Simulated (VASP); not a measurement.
# Li3Ni2O2F3 (I4/mmm) in VASP: electric field gradients with PBEsol+U

Aim: the electric field gradients of Li3Ni2O2F3 with PBEsol+U.

All numbers are computed with VASP 6.6.1; they aren't measurements. Logs are shortened: lines on timing, memory, paths and dates and some standing lists are left out, and cuts for length are marked.

## (1) The cell of the first run

It takes space group I4/mmm (No. 139, tetragonal). Conventional cell: a = 2.940 Å, b = 2.940 Å, c = 20.781 Å, α = 90.00°, β = 90.00°, γ = 90.00°. Within 2.8 Å of Ni (site symmetry 4mm) lie 5 O at 2.08 Å and 1 F at 2.17 Å. F (site symmetry 4mm) has 5 Li at 2.00 to 2.08 Å and 1 Ni at 2.17 Å within 2.7 Å. Within 2.7 Å of F (site symmetry 4/mmm) lie 6 Li at 2.06 to 2.08 Å. O (site symmetry 4mm) has 1 Li at 2.08 Å and 5 Ni at 2.08 Å within 2.7 Å. Within 2.7 Å of Li (site symmetry 4mm) lie 5 F at 2.06 to 2.08 Å and 1 O at 2.08 Å. Within 2.7 Å of Li (site symmetry 4/mmm) lie 6 F at 2.00 to 2.08 Å.

## (2) Electric field gradients, PBEsol+U, collinear spin, antiferromagnetic start

INCAR

```
SYSTEM = Li3Ni2O2F3
  ALGO = Normal
  EDIFF = 1E-8
  ENCUT = 520
  GGA = PS
  ISIF = 2
  ISMEAR = -1
  ISPIN = 2
  KPAR = 4
  LASPH = .TRUE.
  LCHARG = .FALSE.
  LDAU = .TRUE.
  LDAUJ = 0 0 0 0
  LDAUL = 2 -1 -1 -1
  LDAUPRINT = 1
  LDAUTYPE = 2
  LDAUU = 5 0 0 0
  LEFG = .TRUE.
  LMAXMIX = 4
  LORBIT = 11
  LREAL = .FALSE.
  LWAVE = .FALSE.
  MAGMOM = -1.7 1.7 0 0 0 0 0 0 0 0
  NBANDS = 46
  NELM = 150
  PREC = Accurate
  SIGMA = 0.02
```

KPOINTS

```
k-points
0
G
  10 10 10
  0 0 0
```

POSCAR

```
Li3Ni2O2F3
1.0
   -1.4701872513      1.4701872513     10.3904490000
    1.4701872513     -1.4701872513     10.3904490000
    1.4701872513      1.4701872513    -10.3904490000
Ni F O Li
2 3 2 3
Direct
    0.2993096045      0.2993096045      0.0000000000
    0.7006903955      0.7006903955      0.0000000000
    0.5962870173      0.5962870173      0.0000000000
    0.4037129827      0.4037129827      0.0000000000
    0.0000000000      0.0000000000      0.0000000000
    0.8008702264      0.8008702264      0.0000000000
    0.1991297736      0.1991297736      0.0000000000
    0.0991886842      0.0991886842      0.0000000000
    0.9008113158      0.9008113158      0.0000000000
    0.5000000000      0.5000000000      0.0000000000
```

Potentials or basis: VASP PAW PBE potentials, release 64 (Ni, F, O, Li_sv).

Started as:

```bash
cat potpaw_PBE.64/Ni/POTCAR potpaw_PBE.64/F/POTCAR potpaw_PBE.64/O/POTCAR potpaw_PBE.64/Li_sv/POTCAR > POTCAR
mpirun -np 4 vasp_std > vasp.out
```

OUTCAR:

```text
SYSTEM = Li3Ni2O2F3
   EDIFF = 1E-8
   ENCUT = 520
   GGA = PS
   ISIF = 2
   ISMEAR = -1
   ISPIN = 2
   LASPH = .TRUE.
   LORBIT = 11
   LREAL = .FALSE.
   NELM = 150
   PREC = Accurate

 ion  position               nearest neighbor table
   1  0.299  0.299  0.000-   6 2.08   6 2.08   6 2.08   6 2.08   7 2.08   4 2.17   2 2.92   2 2.92
                             2 2.92   2 2.92
   2  0.701  0.701  0.000-   7 2.08   7 2.08   7 2.08   7 2.08   6 2.08   3 2.17   1 2.92   1 2.92
                             1 2.92   1 2.92
   3  0.596  0.596  0.000-  10 2.00   8 2.08   8 2.08   8 2.08   8 2.08   2 2.17
   4  0.404  0.404  0.000-  10 2.00   9 2.08   9 2.08   9 2.08   9 2.08   1 2.17
   5  0.000  0.000  0.000-   8 2.06   9 2.06  10 2.08  10 2.08  10 2.08  10 2.08
   6  0.801  0.801  0.000-   9 2.08   1 2.08   1 2.08   1 2.08   1 2.08   2 2.08
   7  0.199  0.199  0.000-   8 2.08   2 2.08   2 2.08   2 2.08   2 2.08   1 2.08
   8  0.099  0.099  0.000-   5 2.06   7 2.08   3 2.08   3 2.08   3 2.08   3 2.08
   9  0.901  0.901  0.000-   5 2.06   6 2.08   4 2.08   4 2.08   4 2.08   4 2.08
  10  0.500  0.500  0.000-   3 2.00   4 2.00   5 2.08   5 2.08   5 2.08   5 2.08

  LATTYP: Found a body centered tetragonal cell.
 ALAT       =     2.9403745026
 C/A-ratio  =     7.0674323905

  Lattice vectors:

 A1 = (  -1.4701872513,   1.4701872513,  10.3904490000)
 A2 = (   1.4701872513,  -1.4701872513,  10.3904490000)
 A3 = (   1.4701872513,   1.4701872513, -10.3904490000)

Analysis of symmetry for initial positions (statically):
=====================================================================
 Subroutine PRICEL returns:
 Original cell was already a primitive cell.

 Routine SETGRP: Setting up the symmetry group for a
 body centered tetragonal supercell.

 Subroutine GETGRP returns: Found 16 space group operations
 (whereof 16 operations were pure point group operations)
 out of a pool of 16 trial point group operations.

The static configuration has the point symmetry D_4h.

Analysis of symmetry for dynamics (positions and initial velocities):
=====================================================================
 Subroutine PRICEL returns:
 Original cell was already a primitive cell.

 Routine SETGRP: Setting up the symmetry group for a
 body centered tetragonal supercell.

 Subroutine GETGRP returns: Found 16 space group operations
 (whereof 16 operations were pure point group operations)
 out of a pool of 16 trial point group operations.

The dynamic configuration has the point symmetry D_4h.

Analysis of structural, dynamic, and magnetic symmetry:
=====================================================================
 Subroutine PRICEL returns:
 Original cell was already a primitive cell.

 Routine SETGRP: Setting up the symmetry group for a
 body centered tetragonal supercell.

 Subroutine GETGRP returns: Found 16 space group operations
 (whereof 16 operations were pure point group operations)
 out of a pool of 16 trial point group operations.

The overall configuration has the point symmetry D_4h.

 Subroutine INISYM returns: Found 16 space group operations
 (whereof 16 operations are pure point group operations),
 and found     1 'primitive' translations

----------------------------------------------------------------------------------------

                                     Primitive cell

  volume of cell :      89.8338

  direct lattice vectors                    reciprocal lattice vectors
    -1.470187251  1.470187251 10.390449000     0.000000000  0.340092733  0.048121116
     1.470187251 -1.470187251 10.390449000     0.340092733  0.000000000  0.048121116
     1.470187251  1.470187251-10.390449000     0.340092733  0.340092733  0.000000000

  length of vectors
    10.596430131 10.596430131 10.596430131     0.343480289  0.343480289  0.480963755

  position of ions in fractional coordinates (direct lattice)
     0.299309605  0.299309605  0.000000000
     0.700690395  0.700690395  0.000000000
     0.596287017  0.596287017  0.000000000
[... 194 lines left out ...]
  o =  0.9784  v =  0.0000  0.0000  0.0000  0.0000  0.0000  0.0000  0.0000  0.0000 -0.0000  1.0000      0.0000  0.0000  0.0000  0.0000  0.0000  0.0000  0.0000  0.0000  0.0000  0.0000
  o =  0.9789  v =  0.0000 -0.9960  0.0000 -0.0895  0.0000  0.0000  0.0000  0.0000  0.0000  0.0000      0.0000  0.0000  0.0000  0.0000  0.0000  0.0000  0.0000  0.0000  0.0000  0.0000
  o =  0.9789  v =  0.0000  0.0895 -0.0000 -0.9960 -0.0000  0.0000  0.0000  0.0000  0.0000  0.0000      0.0000  0.0000  0.0000  0.0000  0.0000  0.0000  0.0000  0.0000  0.0000  0.0000
  o =  0.9808  v =  0.0000 -0.0000 -0.0000 -0.0000 -1.0000  0.0000  0.0000  0.0000  0.0000  0.0000      0.0000  0.0000  0.0000  0.0000  0.0000  0.0000  0.0000  0.0000  0.0000  0.0000
  o =  1.0218  v =  0.0000 -0.0000 -1.0000 -0.0000  0.0000  0.0000  0.0000  0.0000  0.0000  0.0000      0.0000  0.0000  0.0000  0.0000  0.0000  0.0000  0.0000  0.0000  0.0000  0.0000
  o =  1.0343  v =  1.0000  0.0000  0.0000  0.0000  0.0000  0.0000  0.0000  0.0000  0.0000  0.0000      0.0000  0.0000  0.0000  0.0000  0.0000  0.0000  0.0000  0.0000  0.0000  0.0000

 number of electron      62.0000000 magnetization       0.0000000

 Free energy of the ion-electron system (eV)
  ---------------------------------------------------
  ext. energy  EPLUGINS =         0.00000000
  ---------------------------------------------------
  free energy    TOTEN  =       -51.46619030 eV

  energy without entropy =      -51.46619030  energy(sigma->0) =      -51.46619030

 E-fermi :   4.4677     XC(G=0): -11.0753

 val. band max:        4.0440178079   @ k =   0.5000  -0.0000   0.0000
 cond. band min:       5.7343001287   @ k =  -0.1000  -0.1000   0.1000
 fundamental gap:      1.6902823207
 Fermi energy:         4.4677464106

 spin component 1

 k-point     1 :       0.0000    0.0000    0.0000
  band No.  band energies     occupation
      1     -39.9221      1.00000
      2     -39.8839      1.00000
      3     -39.8726      1.00000
      4     -19.4007      1.00000
      5     -19.3061      1.00000
      6     -18.7733      1.00000
[... 2201 lines left out ...]
     42      15.3413      0.00000
     43      15.4914      0.00000

 [... further k-points ...]

 [bands above 43 left out]

------------------------ aborting loop because EDIFF is reached ----------------------------------------

  FORCE on cell =-STRESS in cart. coord.  units (eV):
  Direction    XX          YY          ZZ          XY          YZ          ZX
  --------------------------------------------------------------------------------------
  -------------------------------------------------------------------------------------
  Total       -3.9156656     -3.9156656     -3.4250625      0.0000000     -0.0000000      0.0000000
  in kB      -69.8355513    -69.8355513    -61.0856875      0.0000000     -0.0000000      0.0000000
  external PRESSURE =     -66.9189300 kB  Pullay stress =       0.0000000 kB

 VOLUME and BASIS-vectors are now :
 -----------------------------------------------------------------------------
  energy-cutoff  :      520.00
  volume of cell :       89.83
      direct lattice vectors                 reciprocal lattice vectors
    -1.470187251  1.470187251 10.390449000     0.000000000  0.340092733  0.048121116
     1.470187251 -1.470187251 10.390449000     0.340092733  0.000000000  0.048121116
     1.470187251  1.470187251-10.390449000     0.340092733  0.340092733  0.000000000

 POSITION                                       TOTAL-FORCE (eV/Angst)
 -----------------------------------------------------------------------------------
      0.00000      0.00000      6.21992        -0.000000     -0.000000     -0.189347
      0.00000      0.00000     14.56098         0.000000      0.000000      0.189347
      0.00000      0.00000     12.39138         0.000000      0.000000      0.129908
      0.00000      0.00000      8.38952         0.000000      0.000000     -0.129908
      0.00000      0.00000      0.00000        -0.000000     -0.000000     -0.000000
      0.00000      0.00000     16.64280        -0.000000     -0.000000     -0.083143
      0.00000      0.00000      4.13810         0.000000      0.000000      0.083143
      0.00000      0.00000      2.06123        -0.000000     -0.000000      0.007672
      0.00000      0.00000     18.71967        -0.000000     -0.000000     -0.007672
      0.00000      0.00000     10.39045        -0.000000     -0.000000     -0.000000
 -----------------------------------------------------------------------------------
    total drift:                                0.000000      0.000000     -0.000000

  FREE ENERGIE OF THE ION-ELECTRON SYSTEM (eV)
  ---------------------------------------------------
  free  energy   TOTEN  =       -51.4661902991 eV

  energy  without entropy=      -51.4661902991  energy(sigma->0) =      -51.46619030

 Electric field gradients (V/A^2)
---------------------------------------------------------------------
 ion       V_xx      V_yy      V_zz      V_xy      V_xz      V_yz
---------------------------------------------------------------------
   1     -16.411   -16.411    32.823    -0.001    -0.001    -0.001
   2     -16.411   -16.411    32.823    -0.001    -0.001    -0.001
   3     -13.797   -13.797    27.593    -0.002    -0.001    -0.001
   4     -13.797   -13.797    27.593    -0.002    -0.001    -0.001
   5       0.144     0.144    -0.288    -0.001    -0.000    -0.000
   6      12.369    12.369   -24.738    -0.000    -0.000    -0.000
   7      12.369    12.369   -24.738    -0.000    -0.000    -0.000
   8       0.346     0.346    -0.691    -0.001    -0.000    -0.000
   9       0.346     0.346    -0.691    -0.001    -0.000    -0.000
  10      -0.065    -0.065     0.129    -0.001    -0.001    -0.001
---------------------------------------------------------------------

 Electric field gradients after diagonalization (V/A^2)
 (convention: |V_zz| > |V_xx| > |V_yy|)
----------------------------------------------------------------------
 ion       V_xx      V_yy      V_zz     asymmetry (V_yy - V_xx)/ V_zz
----------------------------------------------------------------------
   1     -16.412   -16.411    32.823       0.000
   2     -16.412   -16.411    32.823       0.000
   3     -13.798   -13.795    27.593       0.000
   4     -13.798   -13.795    27.593       0.000
   5       0.145     0.143    -0.288       0.009
   6      12.369    12.369   -24.738       0.000
   7      12.369    12.369   -24.738       0.000
   8       0.346     0.345    -0.691       0.002
   9       0.346     0.345    -0.691       0.002
  10      -0.065    -0.064     0.129       0.012
----------------------------------------------------------------------

           NMR quadrupolar parameters

 Cq : quadrupolar parameter    Cq=e*Q*V_zz/h
 eta: asymmetry parameters     (V_yy - V_xx)/ V_zz
 Q  : nuclear electric quadrupole moment in mb (millibarn)
----------------------------------------------------------------------
 ion       Cq(MHz)       eta       Q (mb)
----------------------------------------------------------------------
   1       0.079       0.000       1.000
   2       0.079       0.000       1.000
   3       0.067       0.000       1.000
   4       0.067       0.000       1.000
   5      -0.001       0.009       1.000
   6      -0.060       0.000       1.000
   7      -0.060       0.000       1.000
   8      -0.002       0.002       1.000
   9      -0.002       0.002       1.000
  10       0.000       0.012       1.000
----------------------------------------------------------------------

 total charge

# of ion       s       p       d       tot
------------------------------------------
    1        0.343   0.415   8.213   8.972
    2        0.343   0.415   8.213   8.972
    3        1.729   4.371   0.000   6.099
    4        1.729   4.371   0.000   6.099
    5        1.726   4.378   0.000   6.104
    6        1.541   3.449   0.000   4.990
    7        1.541   3.449   0.000   4.990
    8        2.014   0.048   0.000   2.061
    9        2.014   0.048   0.000   2.061
   10        2.013   0.047   0.000   2.060
--------------------------------------------------
tot         14.991  20.989  16.427  52.407

 magnetization (x)

# of ion       s       p       d       tot
------------------------------------------
    1       -0.013  -0.015  -1.747  -1.775
    2        0.013   0.015   1.747   1.775
    3        0.002   0.019   0.000   0.021
    4       -0.002  -0.019   0.000  -0.021
    5        0.000   0.000   0.000   0.000
    6       -0.010  -0.072   0.000  -0.082
    7        0.010   0.072   0.000   0.082
    8       -0.001  -0.001   0.000  -0.002
    9        0.001   0.001   0.000   0.002
   10        0.000   0.000   0.000   0.000
--------------------------------------------------
tot          0.000   0.000   0.000   0.000
```

It took 51 min on 4 MPI ranks of Intel Xeon Platinum 8488C (Sapphire Rapids), shared host; peak memory 1.8 GiB.

Results:

- Free energy: -51.4662 eV
- Largest force: 0.189 eV/Å
- Band gap on the k mesh: 1.69 eV (least direct gap 2.79 eV)
- Net moment: 0.00 μB per cell
- Site moments: Ni -1.77, +1.77; F +0.02, -0.02, +0.00; O -0.08, +0.08; Li -0.00, +0.00 (each value once) μB
- Largest electric field gradient by atom: Ni +32.8; F +27.6, -0.3 (each value once); O -24.7; Li -0.7, +0.1 (each value once) V/Å²
- Valence electrons inside the program's atomic spheres: Ni 8.97; F 6.10; O 4.99; Li 2.06

Forces in eV/Å, atoms in the order of the input:
```
Ni   0.000  0.000 -0.189
Ni   0.000  0.000  0.189
F    0.000  0.000  0.130
F    0.000  0.000 -0.130
F    0.000  0.000  0.000
O    0.000  0.000 -0.083
O    0.000  0.000  0.083
Li   0.000  0.000  0.008
Li   0.000  0.000 -0.008
Li   0.000  0.000  0.000
```

Electric field gradients, principal values (V/Å²):
```tsv
atom	least	middle	greatest (by size)
1 Ni	-16.411	-16.412	32.823
2 Ni	-16.411	-16.412	32.823
3 F	-13.795	-13.798	27.593
4 F	-13.795	-13.798	27.593
5 F	0.143	0.145	-0.288
6 O	12.369	12.369	-24.738
7 O	12.369	12.369	-24.738
8 Li	0.345	0.346	-0.691
9 Li	0.345	0.346	-0.691
10 Li	-0.064	-0.065	0.129
```

Eigenvalues of the final occupation matrices:
```csv
site,spin,trace,eigenvalues
site 1 d,1,3.25,0.15 0.17 0.98 0.98 0.98
site 1 d,2,4.99,0.98 0.98 0.98 1.02 1.03
site 2 d,1,4.99,0.98 0.98 0.98 1.02 1.03
site 2 d,2,3.25,0.15 0.17 0.98 0.98 0.98
```

Caveat: the cutoff is under 1.25 times the usual one of these potentials, so pressure, stress and relaxed cells hold a basis-set (Pulay) error; without QUAD_EFG the Cq values of the log hold for a quadrupole moment of 1 mb, not for the nuclei; the PAW data sets were made with another functional, which shifts forces and pressure a little.
